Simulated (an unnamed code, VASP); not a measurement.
# Si2Ni: VASP beside the unnamed code, part 2 of 2

Wanted: the spread between two codes on one cell, functional and k mesh. The cell is taken from a series of runs on this material, whose earlier steps may have relaxed, scaled, displaced or heated it; both programs get it as it stands.

VASP 6.6.1 and the unnamed code.

So far: Starting point; VASP: zone-centre phonons, PBEsol.

### 3. The unnamed code: zone-centre phonons, PBEsol

Level of this step: the unnamed code beside VASP: Kohn-Sham DFT, plane waves, PBEsol (unnamed code).

The unnamed code runs on its PAW soft_1 files.

The same cell, functional, mesh and smearing now go to the unnamed code, which takes its cutoff from its data sets.

Contents of input.yaml:

```yaml
crystal:
  lattice:
    - [0.067185585, 2.7080834087, 2.7080834087]
    - [2.7080834087, 0.067185585, 2.7080834087]
    - [2.7080834087, 2.7080834087, 0.067185585]
  atoms:
    - { symbol: Si, position: [0.2468748465, 0.2468748465, 0.2468748465] }
    - { symbol: Si, position: [0.7531251535, 0.7531251535, 0.7531251535] }
    - { symbol: Ni, position: [0.0, 0.0, 0.0] }
kpoints:
  mp_grid: { grid: [16, 16, 16] }
hamiltonian:
  xc: pbesol
  pseudopotentials: { kind: paw, paw: { folder: soft_1 }, xc_functional: pbe }
scf:
  occupations: { method: methfessel_paxton, width: 0.2 }
output:
  eigenvalues: true
phonons:
  method: dfpt
```

Command:

```
$ dft run input.yaml --threads 4 --pin off --max-ram 10240MiB --backend cpu --events-out ev --progress --plain --runs-dir out
```

Numbers of over 12 decimals in the logs are rounded to 6 here.

The log of the run:

```text
Engine: dft, x86_64-unknown-linux-gnu
Pseudopotentials: kind: paw
Pseudopotential: Si, paw, valence charge 4, recommended cutoff 420 eV (normal), soft_1/Si.paw
Pseudopotential: Ni, paw, valence charge 18, recommended cutoff 420 eV (normal), soft_1/Ni.paw
Functional definition: PBEsol
  exchange = pbesol_x
  correlation = pbesol_c
Crystal: 3 atoms, lattice volume = 38.243 Å³
Basis set: ecut = 420 eV, 749 PW (Γ), exchange–correlation on 54×54×54 points (8 copies of the dense FFT grid, shifted against one another)
Bands: 17, of which v1, the nominal top of the filled ones, is band 13 counted from 1 (12 counted from 0)
Symmetry: 12 space group operations
k-points: 1098 of 4096 (irreducible under 2 space group operations, time reversal used)
Non-local potential: Si, projectors of the file, l = 0: 2, l = 1: 2, l = 2: 1
Non-local potential: Ni, projectors of the file, l = 0: 3, l = 1: 2, l = 2: 3, l = 3: 1
PAW form: soft (Blöchl's): semilocal exchange-correlation on the pseudo side does not see the compensation charge
PAW frozen core: Si, regenerated for the run's functional, and the local potential with it (the file was generated under x = pbe(κ = 0.804, μ = 0.219515), c = pbe(β = 0.066725))
PAW frozen core: Ni, regenerated for the run's functional, and the local potential with it (the file was generated under x = pbe(κ = 0.804, μ = 0.219515), c = pbe(β = 0.066725))
PAW one-centre angular grid: Si, 110 points (default); XC on 64 Gauss nodes
PAW one-centre angular grid: Ni, 590 points (default); XC on 64 Gauss nodes
Initial density: superposition of atomic densities (chi_scale 0.1, normalization cell, long waves kept (reshape's long-wave potential 0.00 eV rms))
Initial wavefunctions: pseudopotential atomic-orbital guess
Functional: x = pbesol(κ = 0.804, μ = 0.123457), c = pbesol(β = 0.046)
SCF iter   1: F=—  HF=-7050.135823 eV  |F-HF|=—  |Δ(HF+E_count)|=         —  Δρ=8.18e-2  dr2=3.49e0  ethr=3.10e-3  ⟨swp⟩=5.2  Hψ=94895  notcnv=0
preconditioner: auto → Kerker (q_TF=auto, 2.558 Å⁻¹)  [metal: Δε(μ)=0.010 eV  Ē_g=9.049 eV  σ=0.200 eV  W_gap=0.04  n_scr=14 (ndim 8)  ℏωp=25.5 eV  f_vac=0.000  D(μ)=0.78/eV (n_scr^D=0)]
SCF iter   2: F=—  HF=-7049.643643 eV  |F-HF|=—  |Δ(HF+E_count)|=   4.92e-1  S|Δr|=    0.00e0  Δρ=3.97e-2  dr2=1.06e0  ethr=3.10e-3  ⟨swp⟩=2.0  Hψ=31567  notcnv=0  defer=14
SCF iter   3: F=—  HF=-7049.329937 eV  |F-HF|=—  |Δ(HF+E_count)|=   3.14e-1  S|Δr|=    0.00e0  Δρ=2.33e-2  dr2=2.14e-1  ethr=3.10e-3  ⟨swp⟩=2.7  Hψ=35640  notcnv=0  defer=14
SCF iter   4: F=—  HF=-7049.296805 eV  |F-HF|=—  |Δ(HF+E_count)|=   3.31e-2  S|Δr|=    0.00e0  Δρ=9.17e-3  dr2=2.42e-2  ethr=8.24e-4  ⟨swp⟩=2.0  Hψ=31119  notcnv=0  defer=14
SCF iter   5: F=—  HF=-7049.296581 eV  |F-HF|=—  |Δ(HF+E_count)|=   2.24e-4  S|Δr|=    0.00e0  Δρ=4.02e-3  dr2=5.76e-3  ethr=9.32e-5  ⟨swp⟩=2.0  Hψ=27581  notcnv=0  defer=14
SCF iter   6: F=—  HF=-7049.296343 eV  |F-HF|=—  |Δ(HF+E_count)|=   2.38e-4  S|Δr|=    0.00e0  Δρ=1.98e-3  dr2=1.45e-3  ethr=2.21e-5  ⟨swp⟩=1.0  Hψ=18652  notcnv=0  defer=14
SCF iter   7: F=—  HF=-7049.296235 eV  |F-HF|=—  |Δ(HF+E_count)|=   1.08e-4  S|Δr|=    0.00e0  Δρ=2.23e-4  dr2=2.35e-5  ethr=5.59e-6  ⟨swp⟩=1.0  Hψ=18920  notcnv=0  defer=14
SCF iter   8: F=—  HF=-7049.296238 eV  |F-HF|=—  |Δ(HF+E_count)|=   2.64e-6  S|Δr|=    0.00e0  Δρ=2.58e-5  dr2=2.88e-7  ethr=9.05e-8  ⟨swp⟩=2.3  Hψ=27132  notcnv=0  defer=14
SCF iter   9: F=—  HF=-7049.296253 eV  |F-HF|=—  |Δ(HF+E_count)|=   1.55e-5  S|Δr|=    0.00e0  Δρ=4.85e-6  dr2=5.44e-9  ethr=1.11e-9  ⟨swp⟩=2.0  Hψ=30277  notcnv=0  defer=14
SCF iter  10: F=—  HF=-7049.296253 eV  |F-HF|=—  |Δ(HF+E_count)|=  1.48e-10  S|Δr|=    0.00e0  Δρ=8.56e-7  dr2=1.48e-10  ethr=2.09e-11  ⟨swp⟩=2.5  Hψ=32067  notcnv=0  defer=14
SCF iter  11: F=—  HF=-7049.296253 eV  |F-HF|=—  |Δ(HF+E_count)|=  1.36e-10  S|Δr|=    0.00e0  Δρ=1.80e-7  dr2=1.09e-11  ethr=1.00e-12  ⟨swp⟩=2.6  Hψ=28549  notcnv=0  defer=14
SCF iter  12: F=-7049.296253 eV  HF=-7049.296253 eV  |F-HF|=2.73e-12  |Δ(HF+E_count)|=  2.73e-12  S|Δr|=    0.00e0  Δρ=3.92e-8  dr2=3.85e-13  ethr=1.00e-12  ⟨swp⟩=5.1  Hψ=79448  notcnv=0
SCF 1 converged in 12 iterations: F = -7049.296253 eV  dr2 = 3.85e-13
  greatest PAW one-centre occupation: 1.000 electrons in one spin orbital (limit 2), on the Ni atom at site 2 (counted from 0), in its partial waves of l = 1
DFPT response loops at Γ: preconditioner auto → Kerker (q_TF=auto, 2.558 Å⁻¹) (partly filled bands, converged f_vac=0.000); β = 1.00, the filter's whole step (`scf.mixing.beta` (0.50) is not read by the response loops under this deck's `scf.mixing.preconditioner`; to damp them name `kerker` or `kerker_dos`, under which they read `scf.mixing.beta`, and type it under 1.00, their step now; both keys bind the ground state too); Broyden in place of MSR1
SCF converged after 12 iterations
Stability not checked: this state was not tested for a lower state beside it, because cold or Methfessel-Paxton smearing, or corrected tetrahedra, fill the levels in a way that the test cannot read (fill_not_monotonic; see scf.lower_state_search)
Free energy (F): -7049.296253 eV
Harris-Foulkes:  -7049.296253 eV  (|F-HF|=2.73e-12)
Internal energy: -7049.295533 eV  (E = F + TS)
E sigma→0 (E₀):  -7049.296073 eV
Entropy (-TS):   -0.000720 eV (-0.240 meV/atom)
Fermi energy:    13.692971 eV
--- Per-component energies (eV) ---
  E_band       = -336.674261
  E_kinetic    = 431.757738
  E_local      = -4164.125027  (includes V_loc(G=0)·N_el)
  E_nonlocal   = -75.283540
  E_hartree    = 2156.853410
  E_xc         = -229.259379
  E_vxc        = -248.030442  (∫ρ·V_xc dr)
  E_paw        = -2614.269188  (= ΣΔE_a)
  E_vpaw       = -594.700763  (= ΣTr[D̂ρ^β])
  E_aug_tail   = 0.000907  (compensation charges beyond the density's cutoff)
  E_ewald      = -2555.230864
  E_core_change = 0.260411  (= ΣΔE_core)
  E_smearing   = -0.000720  (= −TS)
  E_closure    = 0.000000  (closes the sum)
  Σ components = -7049.296253   (vs F -7049.296253, Δ=0.00e0)
--- Band table (eV; the first three rows and the last of 1098) ---
  k-point 0: bands = [... 9 lower, 9.9839, 13.5230, 15.1815, 15.5074, 15.5667, 15.5667, 16.1011, 16.1011]
  k-point 1: bands = [... 9 lower, 9.9727, 13.4982, 14.5310, 14.8891, 15.2033, 16.0347, 16.4684, 16.9908]
  k-point 2: bands = [... 9 lower, 9.9452, 12.9597, 13.9335, 14.5898, 14.6935, 16.4796, 16.7362, 17.7351]
  k-point 1097: bands = [... 9 lower, 10.1444, 10.1444, 12.2925, 12.2925, 15.7888, 15.7888, 15.9048, 16.6943]
--- Phonons (Γ-DFPT): 2 representative perturbations + reference, on 1098 of 4096 k-points (Σ response iterations 6) ---
  k mesh reduced under 2 symmetry operations, with k and −k counted as one. Each operation leaves every solved perturbation unchanged. A smaller set is not used because it would not reduce the number of displacements times k-points to solve
  ASR residual: 1.455e-5 → 0.000e0 eV/Å²; symmetrization residual: 2.870e-6 eV/Å²
  ASR residual per site (eV/Å²): 4.68e-6 4.68e-6 1.46e-5
  Γ frequencies (cm⁻¹): 0.00 0.00 0.00 303.85 323.99 334.32 334.32 353.71 353.71
  non-analytic LO–TO correction: not included (Born effective charges unavailable; polar crystals: no LO–TO splitting at Γ)
```

The job ended after 2.1 min (4 threads of Intel Xeon at 2.50GHz (Skylake/Cascade Lake), shared host; peak memory 2.2 GiB).

The column dr2 measures how far the density is from self-consistency, as an energy; F and HF (Harris–Foulkes) agree once it is small.

### 4. Comparison

Known differences besides the potentials themselves: the data sets hold 26 valence electrons in the unnamed code (on its PAW soft_1 files) and 18 in VASP; the cutoff is 420 eV in the unnamed code and 600 eV in VASP; the unnamed code makes its cores anew for this functional, VASP keeps those of its PBE data sets. Total energies have different zeros and are not compared.

Compared:

```
                  quantity  unnamed  VASP  difference
     optical mode 1 (cm⁻¹)   303.9  304.8     -0.32 %
     optical mode 2 (cm⁻¹)   324.0  324.8     -0.24 %
optical mode 3 to 4 (cm⁻¹)   334.3  335.1     -0.22 %
optical mode 5 to 6 (cm⁻¹)   353.7  353.4     +0.10 %
```

Modes are paired by rising frequency, not by their patterns, so a pair may set unlike modes beside each other; they are those without the splitting of longitudinal modes.

### 5. Summary of results

```
r.m.s. difference of the optical zone-centre modes, each program's sorted by frequency (zone-centre phonons, PBEsol) : 0.70 cm⁻¹
```

The r.m.s. difference of the optical zone-centre modes, each program's sorted by frequency is 0.70 cm⁻¹ (zone-centre phonons, PBEsol). The data sets hold unlike numbers of valence electrons (26 in the unnamed code and 18 in VASP), so part of the differences may come from the potentials. How closely two codes agree says nothing of how well the functional describes the real material.

[Lines on the potential files, build, host, timing and source positions are cut from VASP's logs without a mark.]

[Logs are printed without paths, hosts, clocks, repeated set-up lines and the standing remarks that a program may print on its own settings, such as how far it seeks lower states.]

[Hosts, paths, dates, database ids (printed as entryN), source tags and the programs' standing remarks are cut or masked in the printed files.]

[VASP runs that did not converge can be left out without a line of their own.]
